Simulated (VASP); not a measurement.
# NbB2 (P6/mmm) in VASP: further runs, part 3 of 3

VASP 6.6.1. Earlier steps stand in the parts before.

**6. Density of states, BEEF-vdW (atoms moved at random, drawn with an rms of 0.05 Å)**

File POSCAR:

```
NbB2
1.0
    3.0860000000      0.0000000000      0.0000000000
   -1.5430000000      2.6725543961      0.0000000000
    0.0000000000      0.0000000000      3.3060000000
Nb B
1 2
Cartesian
    0.0031554350     -0.0155836647      0.0344981100
    1.5285328320      0.8821888257      1.6358451660
    0.0389854380      1.7519288931      1.7126898300
```

File INCAR.step1:

```
PREC     = Accurate       # precision mode
ENCUT    = 350            # plane-wave cutoff, eV
EDIFF    = 1E-5           # SCF threshold, eV
ISMEAR   = 0              # smearing method
SIGMA    = 0.3            # smearing width, eV
LREAL    = False          # projectors in reciprocal space
LASPH    = True           # aspherical terms in the spheres
NELM     = 100            # most SCF steps
ALGO     = Normal         # electronic algorithm
ISIF     = 2              # what is computed and relaxed
LWAVE    = False          # write WAVECAR
LCHARG   = True           # write CHGCAR
LMAXMIX  = 4              # l up to which the mixer works
GGA      = BF             # functional
LUSE_VDW = True         
ZAB_VDW  = -1.8867      
NBANDS   = 16             # bands
```

File KPOINTS.step1:

```
regular mesh
0
Gamma
  10 10 8
```

File INCAR.step2:

```
PREC     = Accurate       # precision mode
ENCUT    = 350            # plane-wave cutoff, eV
EDIFF    = 1E-5           # SCF threshold, eV
ISMEAR   = -5             # smearing method
SIGMA    = 0.3            # smearing width, eV
LREAL    = False          # projectors in reciprocal space
LASPH    = True           # aspherical terms in the spheres
NELM     = 100            # most SCF steps
ALGO     = Normal         # electronic algorithm
ISIF     = 2              # what is computed and relaxed
LWAVE    = False          # write WAVECAR
LCHARG   = False          # write CHGCAR
LMAXMIX  = 4              # l up to which the mixer works
GGA      = BF             # functional
LUSE_VDW = True         
ZAB_VDW  = -1.8867      
LORBIT   = 11             # projections on sites
NBANDS   = 16             # bands
NEDOS    = 1001           # points of the DOS
ICHARG   = 11             # starting density
```

File KPOINTS.step2:

```
regular mesh
0
Gamma
  15 15 12
```

Potentials or basis: VASP PAW PBE potentials, release 64 (Nb_sv, B).

On the command line:

```bash
cat potpaw_PBE.64/Nb_sv/POTCAR potpaw_PBE.64/B/POTCAR > POTCAR
cp INCAR.step1 INCAR
cp KPOINTS.step1 KPOINTS
mpirun -np 1 vasp_std > vasp.out
cp INCAR.step2 INCAR
cp KPOINTS.step2 KPOINTS
mpirun -np 1 vasp_std > vasp.out
```

OUTCAR:

```text
PREC = Accurate
   ENCUT = 350
   EDIFF = 1E-5
   ISMEAR = -5
   LREAL = False
   LASPH = True
   NELM = 100
   ISIF = 2
   GGA = BF
   LORBIT = 11
   ICHARG = 11

 ion  position               nearest neighbor table
   1  0.998  0.994  0.010-   2 2.39   2 2.39   3 2.40   3 2.40   2 2.41   3 2.43   3 2.44   3 2.44
                             2 2.46   2 2.46   3 2.48   2 2.48
   2  0.660  0.330  0.495-   3 1.73   3 1.81   3 1.82   1 2.39   1 2.39   1 2.41   1 2.46   1 2.46
                             1 2.48
   3  0.340  0.656  0.518-   2 1.73   2 1.81   2 1.82   1 2.40   1 2.40   1 2.43   1 2.44   1 2.44
                             1 2.48

  LATTYP: Found a hexagonal cell.
 ALAT       =     3.0860000000
 C/A-ratio  =     1.0712896954

  Lattice vectors:

 A1 = (   3.0860000000,   0.0000000000,   0.0000000000)
 A2 = (  -1.5430000000,   2.6725543961,   0.0000000000)
 A3 = (   0.0000000000,   0.0000000000,   3.3060000000)

Analysis of symmetry for initial positions (statically):
=====================================================================
 Subroutine PRICEL returns:
 Original cell was already a primitive cell.

 Routine SETGRP: Setting up the symmetry group for a
 hexagonal supercell.

 Subroutine GETGRP returns: Found  1 space group operations
 (whereof  1 operations were pure point group operations)
 out of a pool of 24 trial point group operations.

The static configuration has the point symmetry C_1 .

Analysis of symmetry for dynamics (positions and initial velocities):
=====================================================================
 Subroutine PRICEL returns:
 Original cell was already a primitive cell.

 Routine SETGRP: Setting up the symmetry group for a
 hexagonal supercell.

 Subroutine GETGRP returns: Found  1 space group operations
 (whereof  1 operations were pure point group operations)
 out of a pool of 24 trial point group operations.

The dynamic configuration has the point symmetry C_1 .

 Subroutine INISYM returns: Found  1 space group operations
 (whereof  1 operations are pure point group operations),
 and found     1 'primitive' translations

----------------------------------------------------------------------------------------

                                     Primitive cell

  volume of cell :      27.2662

  direct lattice vectors                    reciprocal lattice vectors
     3.086000000  0.000000000  0.000000000     0.324044070  0.187086931  0.000000000
    -1.543000000  2.672554396  0.000000000     0.000000000  0.374173862  0.000000000
     0.000000000  0.000000000  3.306000000     0.000000000  0.000000000  0.302480339

  length of vectors
     3.086000000  3.086000000  3.306000000     0.374173862  0.374173862  0.302480339

  position of ions in fractional coordinates (direct lattice)
     0.998107000  0.994169000  0.010435000
     0.660358000  0.330092000  0.494811000
     0.340396000  0.655526000  0.518055000

  ion indices of the primitive-cell ions
   primitive index   ion index
                 1           1
                 2           2
                 3           3

----------------------------------------------------------------------------------------

 KPOINTS: regular mesh
[... 31 lines left out ...]
  0.133333  0.000000  0.000000      2.000000
  0.000000  0.133333  0.000000      2.000000
[... 42 lines left out ...]
  0.400000 -0.066667  0.000000      2.000000
  0.400000  0.066667  0.000000      2.000000
 [... further k-points ...]
   k-points           NKPTS =   1351   k-points in BZ     NKDIM =   1351   number of bands    NBANDS=     16
   number of dos      NEDOS =   1001   number of ions     NIONS =      3
   total plane-waves  NPLWV =   8000
   dimension x,y,z NGX =    20 NGY =   20 NGZ =   20
   dimension x,y,z NGXF=    40 NGYF=   40 NGZF=   40
   ions per type =               1   2
   NGX,Y,Z   is equivalent  to a cutoff of  10.77, 10.77, 10.06 a.u.
   NGXF,Y,Z  is equivalent  to a cutoff of  21.55, 21.55, 20.11 a.u.
 SYSTEM =  unknown system
   PREC   = accura    normal or accurate (medium, high low for compatibility)
   ISTART =      0    job   : 0-new  1-cont  2-samecut
   ICHARG =     11    charge: 1-file 2-atom 10-const
   ISPIN  =      1    spin polarized calculation?
   LNONCOLLINEAR =      F non collinear calculations
   LSORBIT =      F    spin-orbit coupling
   LASPH  =      T    aspherical Exc in radial PAW
   ENCUT  =  350.0 eV  25.72 Ry    5.07 a.u.   4.71  4.71  5.04*2*pi/ulx,y,z
   NELM   =    100;   NELMIN=  2; NELMDL=  0     # of ELM steps
   EDIFF  = 0.1E-04   stopping-criterion for ELM
   LREAL  =      F    real-space projection
   EDIFFG = 0.1E-03   stopping-criterion for IOM
   NSW    =      0    number of steps for IOM
   IBRION =     -1    ionic relax: 0-MD 1-quasi-New 2-CG
   NFREE  =      0    steps in history (QN), initial steepest desc. (CG)
   ISIF   =      2    stress and relaxation
   ISYM   =      2    0-nonsym 1-usesym 2-fastsym
   POTIM  = 0.5000    time-step for ionic-motion
   TEBEG  =    0.0;   TEEND  =   0.0 temperature during run
   PSTRESS=    0.0 pullay stress
   NELECT =      19.0000    total number of electrons
   NUPDOWN=      -1.0000    fix difference up-down
   EMIN   =  10.00;   EMAX   =-10.00  energy-range for DOS
   EFERMI =   0.00;   METHOD = LEGACY
   ISMEAR =    -5;   SIGMA  =   0.30  broadening in eV -4-tet -1-fermi 0-gaus
   EFERMI_NEDOS =   21; number of points for ismear=-14 and -15
   IALGO  =     38    algorithm
   IMIX   =      4    mixing-type and parameters
     AMIX     =   0.40;   BMIX     =  1.00
     AMIX_MAG =   1.60;   BMIX_MAG =  1.00
  volume/ion in A,a.u.               =       9.09        61.33
  Fermi-wavevector in a.u.,A,eV,Ry     =   1.451390  2.742730 28.661138  2.106534
  Thomas-Fermi vector in A             =   2.568893
   LORBIT       =     11    0 simple, 1 ext, 2 COOP (PROOUT), +10 PAW based schemes
   GGA     = BF    functional components
   LHFCALC =     F    Hartree Fock is set to
   AEXX    =    0.0000 exact exchange contribution
   IVDW_NL    =     1    kernel type
   BPARAM     = 6.3000
   IVDW    =     0    specifies the selected vdW correction
   LEPSILON=     F    determine dielectric tensor
   LRPA    =     F    only Hartree local field effects (RPA)
 non-spin polarized calculation
 Fermi weights with tetrahedron method with Bloechl corrections
  energy-cutoff  :      350.00
  volume of cell :       27.27
 maximum number of plane-waves:       418

 number of electron      19.0000001 magnetization

 Free energy of the ion-electron system (eV)
  ---------------------------------------------------
  ext. energy  EPLUGINS =         0.00000000
  ---------------------------------------------------
  free energy    TOTEN  =       -21.19014114 eV

  energy without entropy =      -21.19014114  energy(sigma->0) =      -21.19014114

 E-fermi :  12.5070     XC(G=0): -13.4300

 val. band max:       12.5967242506   @ k =  -0.2667   0.0000   0.1667
 cond. band min:      12.2462466632   @ k =  -0.2000   0.4000   0.0000
 fundamental gap:     -0.3504775874
 Fermi energy:        12.5069963026

 k-point     1 :       0.0000    0.0000    0.0000
  band No.  band energies     occupation
      1     -43.5490      2.00000
      2     -19.6730      2.00000
      3     -19.2321      2.00000
      4     -19.2030      2.00000
      5      -1.9772      2.00000
      6       7.9172      2.00000
[... 737 lines left out ...]
      3     -19.5860      2.00000
      4     -19.3615      2.00000
      5      -0.2477      2.00000
      6       4.9590      2.00000
[... 8 lines left out ...]
     15      19.3623      0.00000
     16      21.5512      0.00000

 [... further k-points ...]
[... 5 lines left out ...]
  --------------------------------------------------------------------------------------
  -------------------------------------------------------------------------------------
  Total        1.2314686      1.1985819      0.8802222      0.0055307     -0.0094286      0.0292638
  in kB       72.3616732     70.4292367     51.7222716      0.3249847     -0.5540305      1.7195554
  external PRESSURE =      64.8377272 kB  Pullay stress =       0.0000000 kB

 VOLUME and BASIS-vectors are now :
 -----------------------------------------------------------------------------
  energy-cutoff  :      350.00
  volume of cell :       27.27
      direct lattice vectors                 reciprocal lattice vectors
     3.086000000  0.000000000  0.000000000     0.324044070  0.187086931  0.000000000
    -1.543000000  2.672554396  0.000000000     0.000000000  0.374173862  0.000000000
     0.000000000  0.000000000  3.306000000     0.000000000  0.000000000  0.302480339

 POSITION                                       TOTAL-FORCE (eV/Angst)
 -----------------------------------------------------------------------------------
      1.54616      2.65697      0.03450         0.101703     -0.038818     -0.211929
      1.52853      0.88219      1.63585         0.699113     -0.301876      0.574355
      0.03899      1.75193      1.71269        -0.800816      0.340694     -0.362426
 -----------------------------------------------------------------------------------
    total drift:                                0.000577     -0.000247     -0.000146

  FREE ENERGIE OF THE ION-ELECTRON SYSTEM (eV)
  ---------------------------------------------------
  free  energy   TOTEN  =       -21.1901411437 eV

  energy  without entropy=      -21.1901411437  energy(sigma->0) =      -21.19014114

Total vdW correction in eV:      1.5830925

 total charge

# of ion       s       p       d       tot
------------------------------------------
    1        2.148   6.060   2.573  10.781
    2        0.682   1.312   0.000   1.995
    3        0.682   1.312   0.000   1.994
--------------------------------------------------
tot          3.513   8.684   2.573  14.769
```

It took 5.8 min on 1 thread of Intel Xeon Platinum 8375C at 2.90GHz (Ice Lake), shared host; peak memory 0.5 GiB.

The run converged, but some of its settings lie outside the range that counts as converged, so its numbers aren't taken as properties of the crystal.

Results:

```
Valence electrons inside the program's atomic spheres : Nb 10.78; B 2.00, 1.99
```

Caveat: the cutoff is under 1.25 times the usual one of these potentials, so pressure, stress and relaxed cells hold a basis-set (Pulay) error; the PAW data sets were made with another functional, which shifts forces and pressure a little; tetrahedron occupations give inexact forces and stress in metals.

**7. For comparison**

An earlier run on the cell as given: functional PBEsol; potentials or basis VASP PAW PBE potentials, release 64 (Nb_sv, B); cutoff 520 eV; k mesh 10 × 10 × 8; occupations fermi-dirac, width 0.05 eV; no spin polarisation.

- Pressure: 0.3 GPa
- Band gap on the k mesh: none (metal or under the smearing width)

**8. Summary**

| task | level | potentials or basis | spin | U | cell | cutoff (eV) | smearing | LDAUTYPE | hund's J | ladder | other keys | gap on the mesh (eV) | pressure (GPa) | moment (μB) |
| --- | --- | --- | --- | --- | --- | --- | --- | --- | --- | --- | --- | --- | --- | --- |
| relaxation of cell and atoms | revPBE+D3+U | VASP PAW PBE potentials, release 54 (Nb_sv, B) | collinear, ferromagnetic start | Nb d U = 1 eV, J = 0.5 eV | relaxed | 600 | fermi-dirac 0.05 eV | 2 | 0.5 | - | - | none | 0.0 | 0.00 |
| electric field gradients | PBE+dDsC | VASP PAW PBE potentials, release 64 (Nb_sv, B_h) | collinear, ferromagnetic start | - | volume scaled by 1.04 | 900 | gaussian 0.05 eV | - | - | - | ALGO = Normal | none | -9.4 | 0.00 |
| single point | PBEsol | VASP PAW PBE potentials, release 64 (Nb_sv, B) | off | - | as given | 520 | fermi-dirac 0.05 eV | - | - | free | - | none | 0.3 | - |

Alike in all rows: k mesh 10 × 10 × 8.

Caveats: the PAW data sets were made with another functional, which shifts forces and pressure a little (some runs); pairwise dispersion overbinds metals, which lowers pressure and volume (some runs); the U is typed as a test and isn't derived for this compound (some runs).

Absolute energies hang on the potentials; compare differences alone.
